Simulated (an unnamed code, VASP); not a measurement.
# Cross-check of KMnF3 between VASP and the unnamed code, part 2 of 2

One calculation is typed for both programs; each brings its own data sets. How far apart do they land? The cell is taken from a series of runs on this material, whose earlier steps may have relaxed, scaled, displaced or heated it; both programs get it as it stands.

VASP 6.6.1 and the unnamed code.

So far: Starting point; the unnamed code: single point, PBE0.

## 3. VASP: single point, PBE0

Level of this step: PBE0, spin-polarised from an antiferromagnetic start; plane waves and PAW (K_sv, Mn_pv, F) (VASP).

The same cell, functional, mesh and smearing now go to VASP, with its own data sets.

Lines of VASP's logs that name or quote its potential files are left out.

The run reads the wave functions of an earlier VASP run, which isn't shown here.

INCAR

```
SYSTEM = KMnF3
PREC = Accurate
ENCUT = 520
EDIFF = 1E-06
NELM = 100
ISMEAR = 0
SIGMA = 0.02
LREAL = .FALSE.
ALGO = Normal
LHFCALC = .TRUE.
AEXX = 0.25
GGA = PE
LASPH = .TRUE.
NBANDS = 58
ISPIN = 2
MAGMOM = 0 0 4.24 -4.24 -0 -0 -0 -0 -0 -0
LMAXMIX = 4
PRECFOCK = Fast
LORBIT = 11
LWAVE = .FALSE.
LCHARG = .FALSE.
KPAR = 8
NCORE = 2
ISIF = 2
```

POSCAR

```
KMnF3
1.0
    4.1893000000      0.0000000000      4.1893000000
    0.0000000000      4.1893000000      4.1893000000
    0.0000000000      0.0000000000      8.3786000000
K Mn F
2 2 6
Direct
    0.5000000000      0.5000000000      0.7500000000
    0.5000000000      0.5000000000      0.2500000000
    0.0000000000      0.0000000000      0.0000000000
    0.0000000000      0.0000000000      0.5000000000
    0.5000000000      0.0000000000      0.7500000000
    0.0000000000      0.5000000000      0.7500000000
    0.0000000000      0.0000000000      0.2500000000
    0.5000000000      0.0000000000      0.2500000000
    0.0000000000      0.5000000000      0.2500000000
    0.0000000000      0.0000000000      0.7500000000
```

KPOINTS

```
Automatic mesh
0
Gamma
4 4 4
0 0 0
```

The projector-augmented-wave data sets are K_sv, Mn_pv and F (PBE family, release 64).

Command:

```console
$ mpirun -np 16 vasp_std
```

Numbers of over 12 decimals in the logs are rounded to 6 here.

Output:

```text
[banner, memory and clock lines left out]
running   16 mpi-ranks, on    1 nodes
 distrk:  each k-point on    2 cores,    8 groups
 distr:  one band on    2 cores,    1 groups

 POSCAR found type information on POSCAR K MnF
 POSCAR found :  3 types and      10 ions
 LDA part: xc-table for (Slater+PW92), standard interpolation
 found WAVECAR, reading the header
 POSCAR, INCAR and KPOINTS ok, starting setup
 FFT: planning ... GRIDC
 FFT: planning ... GRID_SOFT
 FFT: planning ... GRID
 reading WAVECAR
 the WAVECAR file was read successfully
 initial charge from wavefunction
 entering main loop
       N       E                     dE             d eps       ncg     rms          rms(c)
DAV:   1    -0.819995452036E+02   -0.82000E+02   -0.20911E+00  2164   0.105E+01    0.350E+00
DAV:   2    -0.820516044444E+02   -0.52059E-01   -0.25035E-01  2286   0.279E+00    0.261E+00
DAV:   3    -0.820485450044E+02    0.30594E-02   -0.46577E-02  2240   0.103E+00    0.157E+00
DAV:   4    -0.820479987524E+02    0.54625E-03   -0.30249E-03  2280   0.317E-01    0.937E-01
DAV:   5    -0.820474811758E+02    0.51758E-03   -0.80298E-04  2344   0.197E-01    0.513E-01
DAV:   6    -0.820473371319E+02    0.14404E-03   -0.18189E-04  2304   0.850E-02    0.304E-01
DAV:   7    -0.820472874831E+02    0.49649E-04   -0.29184E-05  2408   0.436E-02    0.180E-01
DAV:   8    -0.820472732746E+02    0.14209E-04   -0.18939E-05  2228   0.269E-02    0.111E-01
DAV:   9    -0.820472698779E+02    0.33967E-05   -0.61469E-06  2216   0.153E-02    0.671E-02
DAV:  10    -0.820472691188E+02    0.75905E-06   -0.12110E-06  1532   0.808E-03
   1 F= -.82047269E+02 E0= -.82047269E+02  d E =-.177318E-50  mag=    -0.0000
```

From OUTCAR (step 3):

```text
ion  position               nearest neighbor table
   1  0.500  0.500  0.750-
   2  0.500  0.500  0.250-
   3  0.000  0.000  0.000-   5 2.09   6 2.09   7 2.09  10 2.09   9 2.09   8 2.09
   4  0.000  0.000  0.500-   7 2.09   8 2.09   9 2.09  10 2.09   6 2.09   5 2.09
   5  0.500  0.000  0.750-   4 2.09   3 2.09
   6  0.000  0.500  0.750-   4 2.09   3 2.09
   7  0.000  0.000  0.250-   3 2.09   4 2.09
   8  0.500  0.000  0.250-   3 2.09   4 2.09
   9  0.000  0.500  0.250-   3 2.09   4 2.09
  10  0.000  0.000  0.750-   3 2.09   4 2.09

  LATTYP: Found a face centered cubic cell.
 ALAT       =     8.3786000000

 Subroutine GETGRP returns: Found 48 space group operations
 (whereof 48 operations were pure point group operations)

The static configuration has the point symmetry O_h .

 Found      8 irreducible k-points:

   k-points           NKPTS =      8   k-points in BZ     NKDIM =     64   number of bands    NBANDS=     58

   dimension x,y,z NGX =    48 NGY =   48 NGZ =   64
   dimension x,y,z NGXF=    96 NGYF=   96 NGZF=  128

   ENCUT  =  520.0 eV  38.22 Ry    6.18 a.u.  11.02 11.02 15.58*2*pi/ulx,y,z

   NELECT =      86.0000    total number of electrons

 k-points in reciprocal lattice and weights: Automatic mesh
   0.00000000  0.00000000  0.00000000       0.016
   0.25000000  0.00000000  0.00000000       0.094
   0.50000000  0.00000000  0.00000000       0.047
   0.25000000  0.25000000  0.00000000       0.188
   0.50000000  0.25000000  0.00000000       0.094
   0.00000000  0.00000000  0.25000000       0.125
   0.50000000  0.00000000  0.25000000       0.375
   0.00000000  0.00000000  0.50000000       0.062

  exchange ACFDT corr.  =         0.00000000  see jH, gK, PRB 81, 115126

 average (electrostatic) potential at core
       1 -29.7488       2 -29.7488       3 -64.1097       4 -64.1097       5 -69.7968
       6 -69.7968       7 -69.7968       8 -69.7968       9 -69.7968      10 -69.7968

 E-fermi :  -0.0681

 spin component 1
 k-point     1 :       0.0000    0.0000    0.0000
  band No.  band energies     occupation
    ...
     39      -1.6379      1.00000
     40      -1.6379      1.00000
     41      -1.6379      1.00000
     42      -0.3761      1.00000
     43      -0.3761      1.00000
     44       5.5722      0.00000
     45       7.5266      0.00000
     46       7.5266      0.00000
     47       7.5266      0.00000
     48       8.8211      0.00000
    ...

 k-point     2 :       0.2500    0.0000    0.0000
  band No.  band energies     occupation
    ...
     39      -1.6403      1.00000
     40      -1.5384      1.00000
     41      -1.5384      1.00000
     42      -0.3792      1.00000
     43      -0.3749      1.00000
     44       6.5008      0.00000
     45       7.5399      0.00000
     46       7.5399      0.00000
     47       7.5495      0.00000
     48       8.4511      0.00000
    ...

 k-point     3 :       0.5000    0.0000    0.0000
  band No.  band energies     occupation
    ...
     39      -1.6425      1.00000
     40      -1.4576      1.00000
     41      -1.4576      1.00000
     42      -0.6119      1.00000
     43      -0.3738      1.00000
     44       7.5732      0.00000
     45       7.6023      0.00000
     46       7.6023      0.00000
     47       7.6104      0.00000
     48       8.5042      0.00000
    ...

 k-point     4 :       0.2500    0.2500    0.0000
  band No.  band energies     occupation
    ...
     39      -1.5509      1.00000
     40      -1.5450      1.00000
     41      -1.5304      1.00000
     42      -0.4036      1.00000
     43      -0.2803      1.00000
     44       7.2628      0.00000
     45       7.5355      0.00000
     46       7.5551      0.00000
     47       7.5681      0.00000
     48       8.5285      0.00000
    ...

 k-point     5 :       0.5000    0.2500    0.0000
  band No.  band energies     occupation
    ...
     39      -1.5428      1.00000
     40      -1.5428      1.00000
     41      -1.4576      1.00000
     42      -0.5494      1.00000
     43      -0.3117      1.00000
     44       7.5790      0.00000
     45       7.5790      0.00000
     46       7.6018      0.00000
     47       7.8452      0.00000
     48       8.7587      0.00000
    ...

 k-point     6 :       0.0000    0.0000    0.2500
  band No.  band energies     occupation
    ...
     39      -1.5992      1.00000
     40      -1.5820      1.00000
     41      -1.5820      1.00000
     42      -0.3275      1.00000
     43      -0.3274      1.00000
     44       6.2953      0.00000
     45       7.5185      0.00000
     46       7.5331      0.00000
     47       7.5331      0.00000
     48       8.7477      0.00000
    ...

  Total        0.9681909      0.9681909      0.9681909      0.0000000      0.0000000      0.0000000
  in kB       10.5491435     10.5491435     10.5491435      0.0000000      0.0000000      0.0000000
  external PRESSURE =      10.5491435 kB  Pullay stress =       0.0000000 kB

  energy-cutoff  :      520.00
  volume of cell :      147.05
      direct lattice vectors                 reciprocal lattice vectors
     4.189300000  0.000000000  4.189300000     0.238703363  0.000000000  0.000000000
     0.000000000  4.189300000  4.189300000     0.000000000  0.238703363  0.000000000
     0.000000000  0.000000000  8.378600000    -0.119351682 -0.119351682  0.119351682

 POSITION                                       TOTAL-FORCE (eV/Angst)
 -----------------------------------------------------------------------------------
      2.09465      2.09465     10.47325         0.000000     -0.000000     -0.000000
      2.09465      2.09465      6.28395         0.000000     -0.000000     -0.000000
      0.00000      0.00000      0.00000         0.000000     -0.000000     -0.000000
      0.00000      0.00000      4.18930         0.000000     -0.000000      0.000000
      2.09465      0.00000      8.37860         0.000000      0.000000     -0.000000
      0.00000      2.09465      8.37860        -0.000000     -0.000000      0.000000
      0.00000      0.00000      2.09465        -0.000000      0.000000      0.000000
      2.09465      0.00000      4.18930         0.000000      0.000000      0.000000
      0.00000      2.09465      4.18930        -0.000000     -0.000000      0.000000
      0.00000      0.00000      6.28395        -0.000000     -0.000000     -0.000000
 -----------------------------------------------------------------------------------
    total drift:                               -0.000001      0.000006      0.000000

  FREE ENERGIE OF THE ION-ELECTRON SYSTEM (eV)
  ---------------------------------------------------
  free  energy   TOTEN  =       -82.0472691188 eV

  energy  without entropy=      -82.0472691188  energy(sigma->0) =      -82.04726912

 total charge
# of ion       s       p       d       tot
------------------------------------------
    1        1.953   5.627   0.013   7.593
    2        1.953   5.627   0.013   7.593
    3        0.164   6.156   4.965  11.286
    4        0.164   6.156   4.965  11.286
    5        1.740   4.405   0.000   6.146
    6        1.740   4.405   0.000   6.146
    7        1.740   4.405   0.000   6.146
    8        1.740   4.405   0.000   6.146
    9        1.740   4.405   0.000   6.146
   10        1.740   4.405   0.000   6.146
--------------------------------------------------
tot         14.677  49.996   9.957  74.631

 magnetization (x)
# of ion       s       p       d       tot
------------------------------------------
    1        0.000   0.000   0.000   0.000
    2        0.000   0.000   0.000   0.000
    3        0.011   0.012   4.595   4.617
    4       -0.011  -0.012  -4.595  -4.617
    5        0.000   0.000   0.000   0.000
    6        0.000   0.000   0.000   0.000
    7        0.000   0.000   0.000   0.000
    8        0.000   0.000   0.000   0.000
    9        0.000   0.000   0.000   0.000
   10        0.000   0.000   0.000   0.000
--------------------------------------------------
tot          0.000   0.000   0.000   0.000

[... 1 further part left out ...]
```

The run ends at a pressure of 1.05 GPa.

## 4. Comparison

Known differences besides the potentials themselves: exact exchange at q = 0 is treated differently, which shows on coarse meshes; VASP keeps PBE cores, the unnamed code makes them for the functional; the data sets hold 90 valence electrons in the unnamed code (on its default PAW (the set named soft_2) files) and 86 in VASP; the cutoff is 420 eV in the unnamed code and 520 eV in VASP; VASP takes a coarser grid for exact exchange (PRECFOCK = Fast); site moments are counted in spheres of each program's own size. Total energies have different zeros and are not compared.

The two programs side by side:

```csv
quantity,unnamed code,VASP,difference
gap on the k mesh (eV),5.858,5.851,+0.008
moment on Mn4 (μB),-4.24,-4.62,+0.38
moment on Mn3 (μB),4.24,4.62,-0.38
```

A gap on the mesh is an upper bound, since the band edges may lie between its points.

## 5. Results

```yaml
difference_in_gap_on_the_k_mesh_single_point_pbe0: 0.0076 eV
```

In words: The difference in gap on the k mesh is 0.0076 eV (single point, PBE0), within the 0.08 eV picked in this series as the mark of a large difference. The data sets hold unlike numbers of valence electrons (90 in the unnamed code and 86 in VASP), so part of the differences may come from the potentials. How closely two codes agree says nothing of how well the functional describes the real material.

[Lines on the potential files, build, host, timing and source positions are cut from VASP's logs without a mark.]

[Logs are printed without paths, hosts, clocks, repeated set-up lines and the standing remarks that a program may print on its own settings, such as how far it seeks lower states.]

[Hosts, paths, dates, database ids (printed as entryN), source tags and the programs' standing remarks are cut or masked in the printed files.]

[VASP runs that did not converge can be left out without a line of their own.]
